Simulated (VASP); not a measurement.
# BeAu2 in VASP: relaxation of the atoms with PBE+TS

Aim: the relaxation of the atoms of BeAu2 with PBE+TS.

All numbers are computed with VASP 6.6.1; they aren't measurements. Logs are shortened: lines on timing, memory, paths and dates and some standing lists are left out, and cuts for length are marked.

**1. The cell of the first run**

The cell holds a slab with vacuum, 9 atoms: a = 2.919 Å, b = 2.919 Å, c = 27.963 Å, α = 90.00°, β = 90.00°, γ = 90.00°.

**2. Relaxation of the atoms, PBE+TS (the (0 0 1) slab of BeAu2, cut from the database cell, not relaxed)**

The input, INCAR:

```
PREC     = Accurate       # precision mode
ENCUT    = 520            # plane-wave cutoff, eV
EDIFF    = 1E-6           # SCF threshold, eV
ISMEAR   = 0              # smearing method
SIGMA    = 0.05           # smearing width, eV
LREAL    = F              # projectors in reciprocal space
LASPH    = T              # aspherical terms in the spheres
NELM     = 100            # most SCF steps
ALGO     = Normal         # electronic algorithm
ISIF     = 2              # what is computed and relaxed
LWAVE    = F              # write WAVECAR
LCHARG   = F              # write CHGCAR
LDIPOL   = T            
IDIPOL   = 3            
DIPOL    = 0.5 0.5 0.500
GGA      = PE             # functional
IVDW     = 2              # dispersion correction
IBRION   = 2              # ionic algorithm
NSW      = 40             # ionic steps
EDIFFG   = -0.01          # ionic threshold
```

The input, KPOINTS:

```
Automatic mesh
0
Gamma
  9 9 1
```

The input, POSCAR:

```
BeAu2
1.0
    2.9187039346      0.0000000000      0.0000000000
    0.0000000000      2.9187039346      0.0000000000
    0.0000000000      0.0000000000     27.9630686327
Au Be
6 3
Selective dynamics
Direct
    0.0000000000      0.0000000000      0.2682109070  F F F
    0.0000000000      0.0000000000      0.3706166281  F F F
    0.5000000000      0.5000000000      0.4487971395  F F F
    0.5000000000      0.5000000000      0.5512028605  T T T
    0.0000000000      0.0000000000      0.6293833719  T T T
    0.0000000000      0.0000000000      0.7317890930  T T T
    0.5000000000      0.5000000000      0.3194137675  F F F
    0.0000000000      0.0000000000      0.5000000000  T T T
    0.5000000000      0.5000000000      0.6805862325  T T T
```

Potentials or basis: VASP PAW PBE potentials, release 64 (Au, Be).

Run with:

```bash
cat potpaw_PBE.64/Au/POTCAR potpaw_PBE.64/Be/POTCAR > POTCAR
mpirun -np 1 vasp_std > vasp.out
```

OUTCAR:

```text
PREC = Accurate
   ENCUT = 520
   EDIFF = 1E-6
   ISMEAR = 0
   LREAL = F
   LASPH = T
   NELM = 100
   ISIF = 2
   GGA = PE
   IVDW = 2
   IBRION = 2
   NSW = 40
   EDIFFG = -0.01
  IVDW =   2

 ion  position               nearest neighbor table
   1  0.000  0.000  0.268-   7 2.51   7 2.51   7 2.51   7 2.51   2 2.86
   2  0.000  0.000  0.371-   7 2.51   7 2.51   7 2.51   7 2.51   1 2.86   3 3.01   3 3.01   3 3.01
                             3 3.01
   3  0.500  0.500  0.449-   8 2.51   8 2.51   8 2.51   8 2.51   4 2.86   2 3.01   2 3.01   2 3.01
                             2 3.01
   4  0.500  0.500  0.551-   8 2.51   8 2.51   8 2.51   8 2.51   3 2.86   5 3.01   5 3.01   5 3.01
                             5 3.01
   5  0.000  0.000  0.629-   9 2.51   9 2.51   9 2.51   9 2.51   6 2.86   4 3.01   4 3.01   4 3.01
                             4 3.01
   6  0.000  0.000  0.732-   9 2.51   9 2.51   9 2.51   9 2.51   5 2.86
   7  0.500  0.500  0.319-   1 2.51   1 2.51   1 2.51   1 2.51   2 2.51   2 2.51   2 2.51   2 2.51

   8  0.000  0.000  0.500-   3 2.51   4 2.51   3 2.51   4 2.51   3 2.51   4 2.51   3 2.51   4 2.51

   9  0.500  0.500  0.681-   6 2.51   6 2.51   6 2.51   6 2.51   5 2.51   5 2.51   5 2.51   5 2.51

  LATTYP: Found a simple tetragonal cell.
 ALAT       =     2.9187039346
 C/A-ratio  =     9.5806458138

  Lattice vectors:

 A1 = (   2.9187039346,   0.0000000000,   0.0000000000)
 A2 = (   0.0000000000,   2.9187039346,   0.0000000000)
 A3 = (   0.0000000000,   0.0000000000,  27.9630686327)

Analysis of symmetry for initial positions (statically):
=====================================================================
 Subroutine PRICEL returns:
 Original cell was already a primitive cell.

 Routine SETGRP: Setting up the symmetry group for a
 simple tetragonal supercell.

 Subroutine GETGRP returns: Found 16 space group operations
 (whereof 16 operations were pure point group operations)
 out of a pool of 16 trial point group operations.

The static configuration has the point symmetry D_4h.

Analysis of symmetry for dynamics (positions and initial velocities):
=====================================================================
 Subroutine PRICEL returns:
 Original cell was already a primitive cell.

 Routine SETGRP: Setting up the symmetry group for a
 simple tetragonal supercell.

 Subroutine GETGRP returns: Found 16 space group operations
 (whereof 16 operations were pure point group operations)
 out of a pool of 16 trial point group operations.

The dynamic configuration has the point symmetry D_4h.

Analysis of constrained symmetry for selective dynamics:
=====================================================================
 Subroutine PRICEL returns:
 Original cell was already a primitive cell.

 Routine SETGRP: Setting up the symmetry group for a
 simple tetragonal supercell.

 Subroutine GETGRP returns: Found  8 space group operations
 (whereof  8 operations were pure point group operations)
 out of a pool of 16 trial point group operations.

The constrained configuration has the point symmetry C_4v.

 Subroutine INISYM returns: Found  8 space group operations
 (whereof  8 operations are pure point group operations),
 and found     1 'primitive' translations

----------------------------------------------------------------------------------------

                                     Primitive cell

  volume of cell :     238.2127

  direct lattice vectors                    reciprocal lattice vectors
     2.918703935  0.000000000  0.000000000     0.342617827  0.000000000  0.000000000
     0.000000000  2.918703935  0.000000000     0.000000000  0.342617827  0.000000000
     0.000000000  0.000000000 27.963068633     0.000000000  0.000000000  0.035761454

  length of vectors
     2.918703935  2.918703935 27.963068633     0.342617827  0.342617827  0.035761454

  position of ions in fractional coordinates (direct lattice)
     0.000000000  0.000000000  0.268210907
     0.000000000  0.000000000  0.370616628
     0.500000000  0.500000000  0.448797140
     0.500000000  0.500000000  0.551202860
     0.000000000  0.000000000  0.629383372
     0.000000000  0.000000000  0.731789093
     0.500000000  0.500000000  0.319413768
     0.000000000  0.000000000  0.500000000
     0.500000000  0.500000000  0.680586232

  ion indices of the primitive-cell ions
   primitive index   ion index
[... 47 lines left out ...]
  0.222222  0.222222  0.000000      4.000000
  0.333333  0.222222  0.000000      8.000000
  0.444444  0.222222  0.000000      8.000000
  0.333333  0.333333  0.000000      4.000000
  0.444444  0.333333  0.000000      8.000000
  0.444444  0.444444  0.000000      4.000000
   k-points           NKPTS =     15   k-points in BZ     NKDIM =     15   number of bands    NBANDS=     43
   number of dos      NEDOS =    301   number of ions     NIONS =      9
   total plane-waves  NPLWV = 120960
   dimension x,y,z NGX =    24 NGY =   24 NGZ =  210
   dimension x,y,z NGXF=    48 NGYF=   48 NGZF=  420
   ions per type =               6   3
   NGX,Y,Z   is equivalent  to a cutoff of  13.67, 13.67, 12.48 a.u.
   NGXF,Y,Z  is equivalent  to a cutoff of  27.34, 27.34, 24.97 a.u.
 SYSTEM =  unknown system
   PREC   = accura    normal or accurate (medium, high low for compatibility)
   ISTART =      0    job   : 0-new  1-cont  2-samecut
   ICHARG =      2    charge: 1-file 2-atom 10-const
   ISPIN  =      1    spin polarized calculation?
   LNONCOLLINEAR =      F non collinear calculations
   LSORBIT =      F    spin-orbit coupling
   LASPH  =      T    aspherical Exc in radial PAW
   ENCUT  =  520.0 eV  38.22 Ry    6.18 a.u.   5.43  5.43 51.99*2*pi/ulx,y,z
   NELM   =    100;   NELMIN=  2; NELMDL= -5     # of ELM steps
   EDIFF  = 0.1E-05   stopping-criterion for ELM
   LREAL  =      F    real-space projection
   EDIFFG = -.1E-01   stopping-criterion for IOM
   NSW    =     40    number of steps for IOM
   IBRION =      2    ionic relax: 0-MD 1-quasi-New 2-CG
   NFREE  =      1    steps in history (QN), initial steepest desc. (CG)
   ISIF   =      2    stress and relaxation
   ISYM   =      2    0-nonsym 1-usesym 2-fastsym
   POTIM  = 0.5000    time-step for ionic-motion
   TEBEG  =    0.0;   TEEND  =   0.0 temperature during run
   PSTRESS=    0.0 pullay stress
   NELECT =      72.0000    total number of electrons
   NUPDOWN=      -1.0000    fix difference up-down
   EMIN   =  10.00;   EMAX   =-10.00  energy-range for DOS
   EFERMI =   0.00;   METHOD = LEGACY
   ISMEAR =     0;   SIGMA  =   0.05  broadening in eV -4-tet -1-fermi 0-gaus
   EFERMI_NEDOS =   21; number of points for ismear=-14 and -15
   IALGO  =     38    algorithm
   IMIX   =      4    mixing-type and parameters
     AMIX     =   0.40;   BMIX     =  1.00
     AMIX_MAG =   1.60;   BMIX_MAG =  1.00
  volume/ion in A,a.u.               =      26.47       178.62
  Fermi-wavevector in a.u.,A,eV,Ry     =   1.098662  2.076170 16.423018  1.207058
  Thomas-Fermi vector in A             =   2.235043
   LORBIT       =      0    0 simple, 1 ext, 2 COOP (PROOUT), +10 PAW based schemes
   GGA     = PE    functional components
   LHFCALC =     F    Hartree Fock is set to
   AEXX    =    0.0000 exact exchange contribution
   IVDW    =     2    specifies the selected vdW correction
   LEPSILON=     F    determine dielectric tensor
   LRPA    =     F    only Hartree local field effects (RPA)
 conjugate gradient relaxation of ions
 non-spin polarized calculation
 Gauss-broadening in eV      SIGMA  =   0.05
  energy-cutoff  :      520.00
  volume of cell :      238.21
 maximum number of plane-waves:      6495
 NGX is ok and might be reduce to    24
   NGX = 11   NGY = 11   NGZ =103

--------------------------------------- Ionic step        1  -------------------------------------------

 number of electron      71.9999990 magnetization

 Free energy of the ion-electron system (eV)
  ---------------------------------------------------
  ext. energy  EPLUGINS =         0.00000000
  ---------------------------------------------------
  free energy    TOTEN  =       -31.12237929 eV

  energy without entropy =      -31.11295511  energy(sigma->0) =      -31.11766720

------------------------ aborting loop because EDIFF is reached ----------------------------------------

  Tkatchenko/Scheffler method for vdW energy calculation

  Number of pair interactions contributing to vdW energy:   98463
[... 132 lines left out ...]
  FREE ENERGIE OF THE ION-ELECTRON SYSTEM (eV)
  ---------------------------------------------------
  free  energy   TOTEN  =       -34.3083444405 eV

  energy  without entropy=      -34.2997127324  energy(sigma->0) =      -34.30402859

[... ionic steps 4 to 13 ...]

--------------------------------------- Ionic step       14  -------------------------------------------

 number of electron      71.9999994 magnetization

------------------------ aborting loop because EDIFF is reached ----------------------------------------
[... 46 lines left out ...]
 number of electron      71.9999994 magnetization

------------------------ aborting loop because EDIFF is reached ----------------------------------------

 vacuum level on the upper side and lower side of the slab       (xc-potential included)        -0.042         0.016

  Tkatchenko/Scheffler method for vdW energy calculation

  Number of pair interactions contributing to vdW energy:   98467

  Edisp (eV):   -3.18895
[... 32 lines left out ...]
  FREE ENERGIE OF THE ION-ELECTRON SYSTEM (eV)
  ---------------------------------------------------
  free  energy   TOTEN  =       -34.3126434919 eV

  energy  without entropy=      -34.3046881651  energy(sigma->0) =      -34.30866583

 dipolmoment           0.000000      0.000000      0.000861 electrons x Angstroem

--------------------------------------- Ionic step       16  -------------------------------------------

 number of electron      71.9999994 magnetization

 dipolmoment           0.000000      0.000000     -0.002643 electrons x Angstroem

 Free energy of the ion-electron system (eV)
  ---------------------------------------------------
  ext. energy  EPLUGINS =         0.00000000
  ---------------------------------------------------
  free energy    TOTEN  =       -31.12198045 eV

  energy without entropy =      -31.11404223  energy(sigma->0) =      -31.11801134

 E-fermi :   2.6834     XC(G=0):  -7.2127

 val. band max:        2.6610796278   @ k =   0.4444   0.1111   0.0000
 cond. band min:       2.7105327578   @ k =   0.4444   0.2222   0.0000
 fundamental gap:      0.0494531300
 Fermi energy:         2.6833943689

 k-point     1 :       0.0000    0.0000    0.0000
  band No.  band energies     occupation
      1      -7.7074      2.00000
      2      -7.1263      2.00000
      3      -6.4855      2.00000
      4      -5.5346      2.00000
      5      -4.9439      2.00000
      6      -4.8265      2.00000
[... 679 lines left out ...]
     42       6.4737      0.00000
     43       6.6360      0.00000

------------------------ aborting loop because EDIFF is reached ----------------------------------------

 vacuum level on the upper side and lower side of the slab       (xc-potential included)        -0.118        -0.066

  Hirshfeld charges:
            ion         q(e)
   ------------------------------
      1     Au       0.05520833
      2     Au       0.06878883
      3     Au       0.06685946
      4     Au       0.06741111
      5     Au       0.06473610
      6     Au       0.05633928
      7     Be      -0.12336439
      8     Be      -0.13472091
      9     Be      -0.12125781
[... 38 lines left out ...]
  FREE ENERGIE OF THE ION-ELECTRON SYSTEM (eV)
  ---------------------------------------------------
  free  energy   TOTEN  =       -34.3127103209 eV

  energy  without entropy=      -34.3047721032  energy(sigma->0) =      -34.30874121

 reached required accuracy - stopping structural energy minimisation

 vacuum level on the upper side and lower side of the slab         7.617         7.589
```

Run time: 30 min. Hardware: 1 thread of Intel Xeon Platinum 8488C (Sapphire Rapids), shared host; peak memory 0.42 GiB.

Results:

| Item | Value |
| --- | --- |
| Free energy | -34.3127 eV |
| Energy gained by relaxing | 1.7 meV/atom |
| Ionic steps | 16 |
| Band gap on the k mesh | none (metal or under the smearing width) |
| Hirshfeld charges | Au +0.06, +0.07; Be -0.12, -0.13 e |
| Dispersion energy per atom | -0.355 eV |

Step by step:
```tsv
step	energy change (eV)	largest force (eV/Å)	pressure (GPa)
1	0.0000	0.4012	-2.71
2	-0.0077	0.4003	-2.76
3	-0.0112	0.4008	-2.82
4	-0.0127	0.4003	-2.77
5	-0.0132	0.4011	-2.74
6	-0.0131	0.4016	-2.66
7	-0.0134	0.4013	-2.71
8	-0.0137	0.4008	-2.69
9	-0.0140	0.3982	-2.65
10	-0.0144	0.3981	-2.63
11	-0.0150	0.3976	-2.57
12	-0.0150	0.3975	-2.55
13	-0.0152	0.3973	-2.54
14	-0.0153	0.3978	-2.51
15	-0.0155	0.3986	-2.47
16	-0.0156	0.3996	-2.42
```

Final structure:
```
Au Be
1.0
     2.91870    0.00000    0.00000
     0.00000    2.91870    0.00000
     0.00000    0.00000   27.96307
Au Be
6 3
Direct
  0.00000 0.00000 0.26821
  0.00000 0.00000 0.37062
  0.50000 0.50000 0.44880
  0.50000 0.50000 0.54977
  0.00000 0.00000 0.62608
  0.00000 0.00000 0.72960
  0.50000 0.50000 0.31941
  0.00000 0.00000 0.49908
  0.50000 0.50000 0.67988
```

Levels at points of the mesh, in eV from the Fermi level:
| k point | band 33 | band 34 | band 35 | band 36 | band 37 | band 38 | band 39 | band 40 |
| --- | --- | --- | --- | --- | --- | --- | --- | --- |
| (0.00, 0.00, 0.00) | -3.10 | -3.02 | -2.93 | -2.04 | -1.50 | 0.90 | 2.37 | 3.25 |

Caveat: atom-pairwise D2, TS and ULG terms overbind metals.
